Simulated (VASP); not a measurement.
# PbSe in VASP: a series of runs

The runs below take PbSe through single point, with PBEsol+D3(BJ).

Everything below comes from runs of VASP 6.6.1. Logs are shortened: lines on timing, memory, paths and dates and some standing lists are left out, and cuts for length are marked.

**1. The cell of the first run**

The cell holds a slab with vacuum, 4 atoms: a = 4.285 Å, b = 4.285 Å, c = 17.908 Å, α = 90.00°, β = 90.00°, γ = 89.99°.

**2. Single point, PBEsol+D3(BJ)**

File INCAR:

```
SYSTEM = PbSe
PREC = Accurate
ENCUT = 520
EDIFF = 1E-6
ISMEAR = -1
SIGMA = 0.02
LREAL = .FALSE.
LASPH = .TRUE.
NELM = 80
ALGO = Normal
ISIF = 2
LWAVE = .FALSE.
LCHARG = .FALSE.
GGA = PS
IVDW = 12
NBANDS = 28
```

File KPOINTS:

```
Automatic mesh
0
G
  6 6 1
  0 0 0
```

File POSCAR:

```
PbSe
1.0
    4.2852304939     -0.0045685407      0.0000000000
    0.0054396746      4.2852294766      0.0000000000
    0.0000000000      0.0000000000     17.9079856105
Se Pb
2 2
Direct
    0.0087728495      0.0087728495      0.5789939298
    0.5087728495      0.5087728495      0.4210060702
    0.5082266505      0.5082266505      0.5768363799
    0.0082266505      0.0082266505      0.4231636201
```

Potentials or basis: VASP PAW PBE potentials, release 64 (Se, Pb_d).

On the command line:

```console
$ cat potpaw_PBE.64/Se/POTCAR potpaw_PBE.64/Pb_d/POTCAR > POTCAR
$ mpirun -np 1 vasp_std > vasp.out
```

OUTCAR:

```text
SYSTEM = PbSe
   PREC = Accurate
   ENCUT = 520
   EDIFF = 1E-6
   ISMEAR = -1
   LREAL = .FALSE.
   LASPH = .TRUE.
   NELM = 80
   ISIF = 2
   GGA = PS
   IVDW = 12
 IVDW          = 12

 ion  position               nearest neighbor table
   1  0.009  0.009  0.579-   4 2.79   3 3.03   3 3.03   3 3.03   3 3.03
   2  0.509  0.509  0.421-   3 2.79   4 3.03   4 3.03   4 3.03   4 3.03
   3  0.508  0.508  0.577-   2 2.79   1 3.03   1 3.03   1 3.03   1 3.03   4 4.09   4 4.09   4 4.09
                             4 4.09
   4  0.008  0.008  0.423-   1 2.79   2 3.03   2 3.03   2 3.03   2 3.03   3 4.09   3 4.09   3 4.09
                             3 4.09

  LATTYP: Found a base centered orthorhombic cell.
 ALAT       =     6.0596185100
 B/A-ratio  =     1.0002033082
 C/A-ratio  =     2.9552991795

  Lattice vectors:

 A1 = (  -0.0054396746,  -4.2852294766,   0.0000000000)
 A2 = (   4.2852304939,  -0.0045685407,   0.0000000000)
 A3 = (   0.0000000000,   0.0000000000,  17.9079856105)

Analysis of symmetry for initial positions (statically):
=====================================================================
 Subroutine PRICEL returns:
 Original cell was already a primitive cell.

 Routine SETGRP: Setting up the symmetry group for a
 base centered orthorhombic supercell.

 Subroutine GETGRP returns: Found  4 space group operations
 (whereof  2 operations were pure point group operations)
 out of a pool of  8 trial point group operations.

The static configuration has the point symmetry C_1h.
 The point group associated with its full space group is C_2v.

Analysis of symmetry for dynamics (positions and initial velocities):
=====================================================================
 Subroutine PRICEL returns:
 Original cell was already a primitive cell.

 Routine SETGRP: Setting up the symmetry group for a
 base centered orthorhombic supercell.

 Subroutine GETGRP returns: Found  4 space group operations
 (whereof  2 operations were pure point group operations)
 out of a pool of  8 trial point group operations.

The dynamic configuration has the point symmetry C_1h.
 The point group associated with its full space group is C_2v.

 Subroutine INISYM returns: Found  4 space group operations
 (whereof  2 operations are pure point group operations),
 and found     1 'primitive' translations

----------------------------------------------------------------------------------------

                                     Primitive cell

  volume of cell :     328.8483

  direct lattice vectors                    reciprocal lattice vectors
     4.285230494 -0.004568541  0.000000000     0.233359360 -0.000296227  0.000000000
     0.005439675  4.285229477  0.000000000     0.000248788  0.233359416  0.000000000
     0.000000000  0.000000000 17.907985610     0.000000000  0.000000000  0.055841010

  length of vectors
     4.285232929  4.285232929 17.907985610     0.233359548  0.233359548  0.055841010

  position of ions in fractional coordinates (direct lattice)
     0.008772849  0.008772849  0.578993930
     0.508772849  0.508772849  0.421006070
     0.508226650  0.508226650  0.576836380
     0.008226650  0.008226650  0.423163620

  ion indices of the primitive-cell ions
   primitive index   ion index
                 1           1
                 2           2
                 3           3
                 4           4

----------------------------------------------------------------------------------------

 KPOINTS: Automatic mesh

Automatic generation of k-mesh.
 Grid dimensions read from file:
 generate k-points for:    6    6    1

 Generating k-lattice:

  Cartesian coordinates                     Fractional coordinates (reciprocal lattice)
     0.038893227 -0.000049371  0.000000000     0.166666667  0.000000000  0.000000000
     0.000041465  0.038893236  0.000000000    -0.000000000  0.166666667  0.000000000
     0.000000000  0.000000000  0.055841010     0.000000000  0.000000000  1.000000000

  Length of vectors
     0.038893258  0.038893258  0.055841010

  Shift w.r.t. Gamma in fractional coordinates (k-lattice)
     0.000000000  0.000000000  0.000000000

 Subroutine IBZKPT returns following result:
 ===========================================

 Found     13 irreducible k-points:

 Following reciprocal coordinates:
            Coordinates               Weight
  0.000000  0.000000  0.000000      1.000000
  0.166667  0.000000  0.000000      4.000000
  0.333333  0.000000  0.000000      4.000000
  0.500000  0.000000  0.000000      2.000000
  0.166667  0.166667  0.000000      2.000000
  0.333333  0.166667  0.000000      4.000000
  0.500000  0.166667  0.000000      4.000000
 -0.333333  0.166667  0.000000      4.000000
 -0.166667  0.166667  0.000000      2.000000
  0.333333  0.333333  0.000000      2.000000
  0.500000  0.333333  0.000000      4.000000
 -0.333333  0.333333  0.000000      2.000000
  0.500000  0.500000  0.000000      1.000000
   k-points           NKPTS =     13   k-points in BZ     NKDIM =     13   number of bands    NBANDS=     28
   number of dos      NEDOS =    301   number of ions     NIONS =      4
   total plane-waves  NPLWV = 143360
   dimension x,y,z NGX =    32 NGY =   32 NGZ =  140
   dimension x,y,z NGXF=    64 NGYF=   64 NGZF=  280
   ions per type =               2   2
   NGX,Y,Z   is equivalent  to a cutoff of  12.41, 12.41, 13.00 a.u.
   NGXF,Y,Z  is equivalent  to a cutoff of  24.83, 24.83, 25.99 a.u.
 SYSTEM =  PbSe
   PREC   = accura    normal or accurate (medium, high low for compatibility)
   ISTART =      0    job   : 0-new  1-cont  2-samecut
   ICHARG =      2    charge: 1-file 2-atom 10-const
   ISPIN  =      1    spin polarized calculation?
   LNONCOLLINEAR =      F non collinear calculations
   LSORBIT =      F    spin-orbit coupling
   LASPH  =      T    aspherical Exc in radial PAW
   ENCUT  =  520.0 eV  38.22 Ry    6.18 a.u.   7.97  7.97 33.30*2*pi/ulx,y,z
   NELM   =     80;   NELMIN=  2; NELMDL= -5     # of ELM steps
   EDIFF  = 0.1E-05   stopping-criterion for ELM
   LREAL  =      F    real-space projection
   EDIFFG = 0.1E-04   stopping-criterion for IOM
   NSW    =      0    number of steps for IOM
   IBRION =     -1    ionic relax: 0-MD 1-quasi-New 2-CG
   NFREE  =      0    steps in history (QN), initial steepest desc. (CG)
   ISIF   =      2    stress and relaxation
   ISYM   =      2    0-nonsym 1-usesym 2-fastsym
   POTIM  = 0.5000    time-step for ionic-motion
   TEBEG  =    0.0;   TEEND  =   0.0 temperature during run
   PSTRESS=    0.0 pullay stress
   NELECT =      40.0000    total number of electrons
   NUPDOWN=      -1.0000    fix difference up-down
   EMIN   =  10.00;   EMAX   =-10.00  energy-range for DOS
   EFERMI =   0.00;   METHOD = LEGACY
   ISMEAR =    -1;   SIGMA  =   0.02  broadening in eV -4-tet -1-fermi 0-gaus
   EFERMI_NEDOS =   21; number of points for ismear=-14 and -15
   IALGO  =     38    algorithm
   IMIX   =      4    mixing-type and parameters
     AMIX     =   0.40;   BMIX     =  1.00
     AMIX_MAG =   1.60;   BMIX_MAG =  1.00
  volume/ion in A,a.u.               =      82.21       554.79
  Fermi-wavevector in a.u.,A,eV,Ry     =   0.811141  1.532834  8.951947  0.657950
  Thomas-Fermi vector in A             =   1.920446
   LORBIT       =      0    0 simple, 1 ext, 2 COOP (PROOUT), +10 PAW based schemes
   GGA     = PS    functional components
   LHFCALC =     F    Hartree Fock is set to
   AEXX    =    0.0000 exact exchange contribution
   IVDW    =    12    specifies the selected vdW correction
   LEPSILON=     F    determine dielectric tensor
   LRPA    =     F    only Hartree local field effects (RPA)
 non-spin polarized calculation
  energy-cutoff  :      520.00
  volume of cell :      328.85
 maximum number of plane-waves:      8984
   NGX = 15   NGY = 15   NGZ = 67

 number of electron      39.9999991 magnetization

 Free energy of the ion-electron system (eV)
  ---------------------------------------------------
  ext. energy  EPLUGINS =         0.00000000
  ---------------------------------------------------
  free energy    TOTEN  =       -17.37813930 eV

  energy without entropy =      -17.37813930  energy(sigma->0) =      -17.37813930

 E-fermi :  -1.0206     XC(G=0):  -3.8937

 val. band max:       -1.4593304652   @ k =   0.5000   0.0000   0.0000
 cond. band min:       0.1608394248   @ k =   0.5000   0.0000   0.0000
 fundamental gap:      1.6201698900
 Fermi energy:        -1.0205969504

 k-point     1 :       0.0000    0.0000    0.0000
  band No.  band energies     occupation
      1     -17.8374      2.00000
      2     -17.6978      2.00000
      3     -17.6924      2.00000
      4     -17.6749      2.00000
      5     -17.6749      2.00000
      6     -17.6722      2.00000
[... 20 lines left out ...]
     27       3.8239      0.00000
     28       4.0513      0.00000

 k-point     2 :       0.1667    0.0000    0.0000
  band No.  band energies     occupation
      1     -17.8194      2.00000
      2     -17.6988      2.00000
      3     -17.6861      2.00000
      4     -17.6802      2.00000
      5     -17.6785      2.00000
      6     -17.6730      2.00000
[... 20 lines left out ...]
     27       3.6873      0.00000
     28       3.7878      0.00000

 k-point     3 :       0.3333    0.0000    0.0000
  band No.  band energies     occupation
      1     -17.7780      2.00000
      2     -17.7100      2.00000
      3     -17.6947      2.00000
      4     -17.6909      2.00000
      5     -17.6798      2.00000
      6     -17.6619      2.00000
[... 20 lines left out ...]
     27       3.6604      0.00000
     28       4.2985      0.00000

 k-point     4 :       0.5000    0.0000    0.0000
  band No.  band energies     occupation
      1     -17.7369      2.00000
      2     -17.7369      2.00000
      3     -17.6998      2.00000
      4     -17.6998      2.00000
      5     -17.6725      2.00000
      6     -17.6725      2.00000
[... 237 lines left out ...]
     27       4.6309      0.00000
     28       4.6325      0.00000

 k-point    12 :      -0.3333    0.3333    0.0000
  band No.  band energies     occupation
      1     -17.7966      2.00000
      2     -17.7726      2.00000
      3     -17.6901      2.00000
      4     -17.6899      2.00000
      5     -17.6831      2.00000
      6     -17.6660      2.00000
[... 20 lines left out ...]
     27       4.4200      0.00000
     28       4.8786      0.00000

 k-point    13 :       0.5000    0.5000    0.0000
  band No.  band energies     occupation
      1     -17.8209      2.00000
      2     -17.8209      2.00000
      3     -17.6939      2.00000
      4     -17.6938      2.00000
      5     -17.6732      2.00000
      6     -17.6732      2.00000
[... 20 lines left out ...]
     27       5.2795      0.00000
     28       5.2820      0.00000

------------------------ aborting loop because EDIFF is reached ----------------------------------------

 Edisp (eV)   -0.86136

 E8    (eV) :    -0.6109

  FORCE on cell =-STRESS in cart. coord.  units (eV):
  Direction    XX          YY          ZZ          XY          YZ          ZX
  --------------------------------------------------------------------------------------
  -------------------------------------------------------------------------------------
  Total       0.09235     0.09240     0.03387    -0.00980     0.00000     0.00000
  in kB       0.44993     0.45016     0.16504    -0.04775     0.00000     0.00000
  external pressure =        0.36 kB  Pullay stress =        0.00 kB

 VOLUME and BASIS-vectors are now :
 -----------------------------------------------------------------------------
  energy-cutoff  :      520.00
  volume of cell :      328.85
      direct lattice vectors                 reciprocal lattice vectors
     4.285230494 -0.004568541  0.000000000     0.233359360 -0.000296227  0.000000000
     0.005439675  4.285229477  0.000000000     0.000248788  0.233359416  0.000000000
     0.000000000  0.000000000 17.907985610     0.000000000  0.000000000  0.055841010

 POSITION                                       TOTAL-FORCE (eV/Angst)
 -----------------------------------------------------------------------------------
      0.03764      0.03755     10.36861        -0.001940     -0.001935      0.018938
      2.18298      2.17788      7.53937        -0.001940     -0.001935     -0.018938
      2.18063      2.17555     10.32998         0.001940      0.001935      0.010726
      0.03530      0.03522      7.57801         0.001940      0.001935     -0.010726
 -----------------------------------------------------------------------------------
    total drift:                                0.000078      0.000078     -0.000001

  FREE ENERGIE OF THE ION-ELECTRON SYSTEM (eV)
  ---------------------------------------------------
  free  energy   TOTEN  =       -18.2394949414 eV

  energy  without entropy=      -18.2394949413  energy(sigma->0) =      -18.23949494
```

Run time: 3.6 min. Hardware: 1 thread of Intel Xeon Platinum 8375C at 2.90GHz (Ice Lake), shared host; peak memory 0.42 GiB.

What came out:

```
Free energy                : -18.2395 eV
Largest force              : 0.019 eV/Å
Band gap on the k mesh     : 1.62 eV
Dispersion energy per atom : -0.215 eV
```

Forces in eV/Å, atoms in the order of the input:
```
Se  -0.002 -0.002  0.019
Se  -0.002 -0.002 -0.019
Pb   0.002  0.002  0.011
Pb   0.002  0.002 -0.011
```

Levels at points of the mesh, in eV from the valence-band top:
| k point | band 17 | band 18 | band 19 | band 20 | band 21 | band 22 | band 23 | band 24 |
| --- | --- | --- | --- | --- | --- | --- | --- | --- |
| (0.00, 0.00, 0.00) | -2.60 | -1.53 | -1.53 | -0.47 | 2.03 | 4.13 | 4.42 | 5.08 |
| (0.50, 0.00, 0.00) | -0.97 | -0.97 | 0.00 | 0.00 | 1.62 | 1.62 | 2.52 | 2.52 |
| (0.50, 0.50, 0.00) | -3.08 | -3.08 | -1.49 | -1.49 | 3.77 | 3.77 | 5.07 | 5.07 |

Caveat: the PAW data sets were made with another functional, which shifts forces and pressure a little; spin-orbit coupling is left out, which moves the levels of the heavy elements.

**3. Single point, PBEsol+D3(BJ)**

This run uses another cell than the first one.

File INCAR:

```
PREC = Accurate
ENCUT = 520
EDIFF = 1E-6
ISMEAR = -1
SIGMA = 0.02
LREAL = False
LASPH = True
NELM = 80
ALGO = Normal
ISIF = 2
LWAVE = False
LCHARG = False
GGA = PS
IVDW = 12
NBANDS = 28
```

File KPOINTS:

```
regular mesh
0
Gamma
  6 6 1
```

File POSCAR:

```
PbSe
1.0
    4.4148899590      0.0000000000      0.0000000000
    0.0103110240      4.4148779190      0.0000000000
    0.0000000000      0.0000000000     17.9079856105
Se Pb
2 2
Direct
    0.0149980000      0.0149980000      0.5811924260
    0.5149980000      0.5149980000      0.4188075740
    0.5020015000      0.5020015000      0.5767554510
    0.0020015000      0.0020015000      0.4232445490
```

Potentials or basis: VASP PAW PBE potentials, release 64 (Se, Pb_d).

On the command line:

```console
$ cat potpaw_PBE.64/Se/POTCAR potpaw_PBE.64/Pb_d/POTCAR > POTCAR
$ mpirun -np 1 vasp_std > vasp.out
```

It took 4.6 min on 1 thread of Intel Xeon Platinum 8375C at 2.90GHz (Ice Lake), shared host; peak memory 0.46 GiB.

The run converged. Its results:

```
Free energy                : -18.1512 eV
Largest force              : 0.229 eV/Å
Band gap on the k mesh     : 1.64 eV
Dispersion energy per atom : -0.203 eV
```

Forces on the atoms (eV/Å):
```
Se   0.000  0.000 -0.229
Se   0.000  0.000  0.229
Pb   0.000  0.000 -0.210
Pb   0.000  0.000  0.210
```

Levels at points of the mesh, in eV from the valence-band top:
```tsv
k point	band 17	band 18	band 19	band 20	band 21	band 22	band 23	band 24
(0.00, 0.00, 0.00)	-2.21	-1.21	-1.20	-0.34	2.26	4.38	4.55	4.94
(0.50, 0.00, 0.00)	-0.78	-0.78	0.00	0.00	1.64	1.64	2.59	2.59
(0.50, 0.50, 0.00)	-2.57	-2.57	-1.24	-1.23	3.78	3.80	5.17	5.19
```

Caveat: the PAW data sets were made with another functional, which shifts forces and pressure a little; spin-orbit coupling is left out, which moves the levels of the heavy elements.
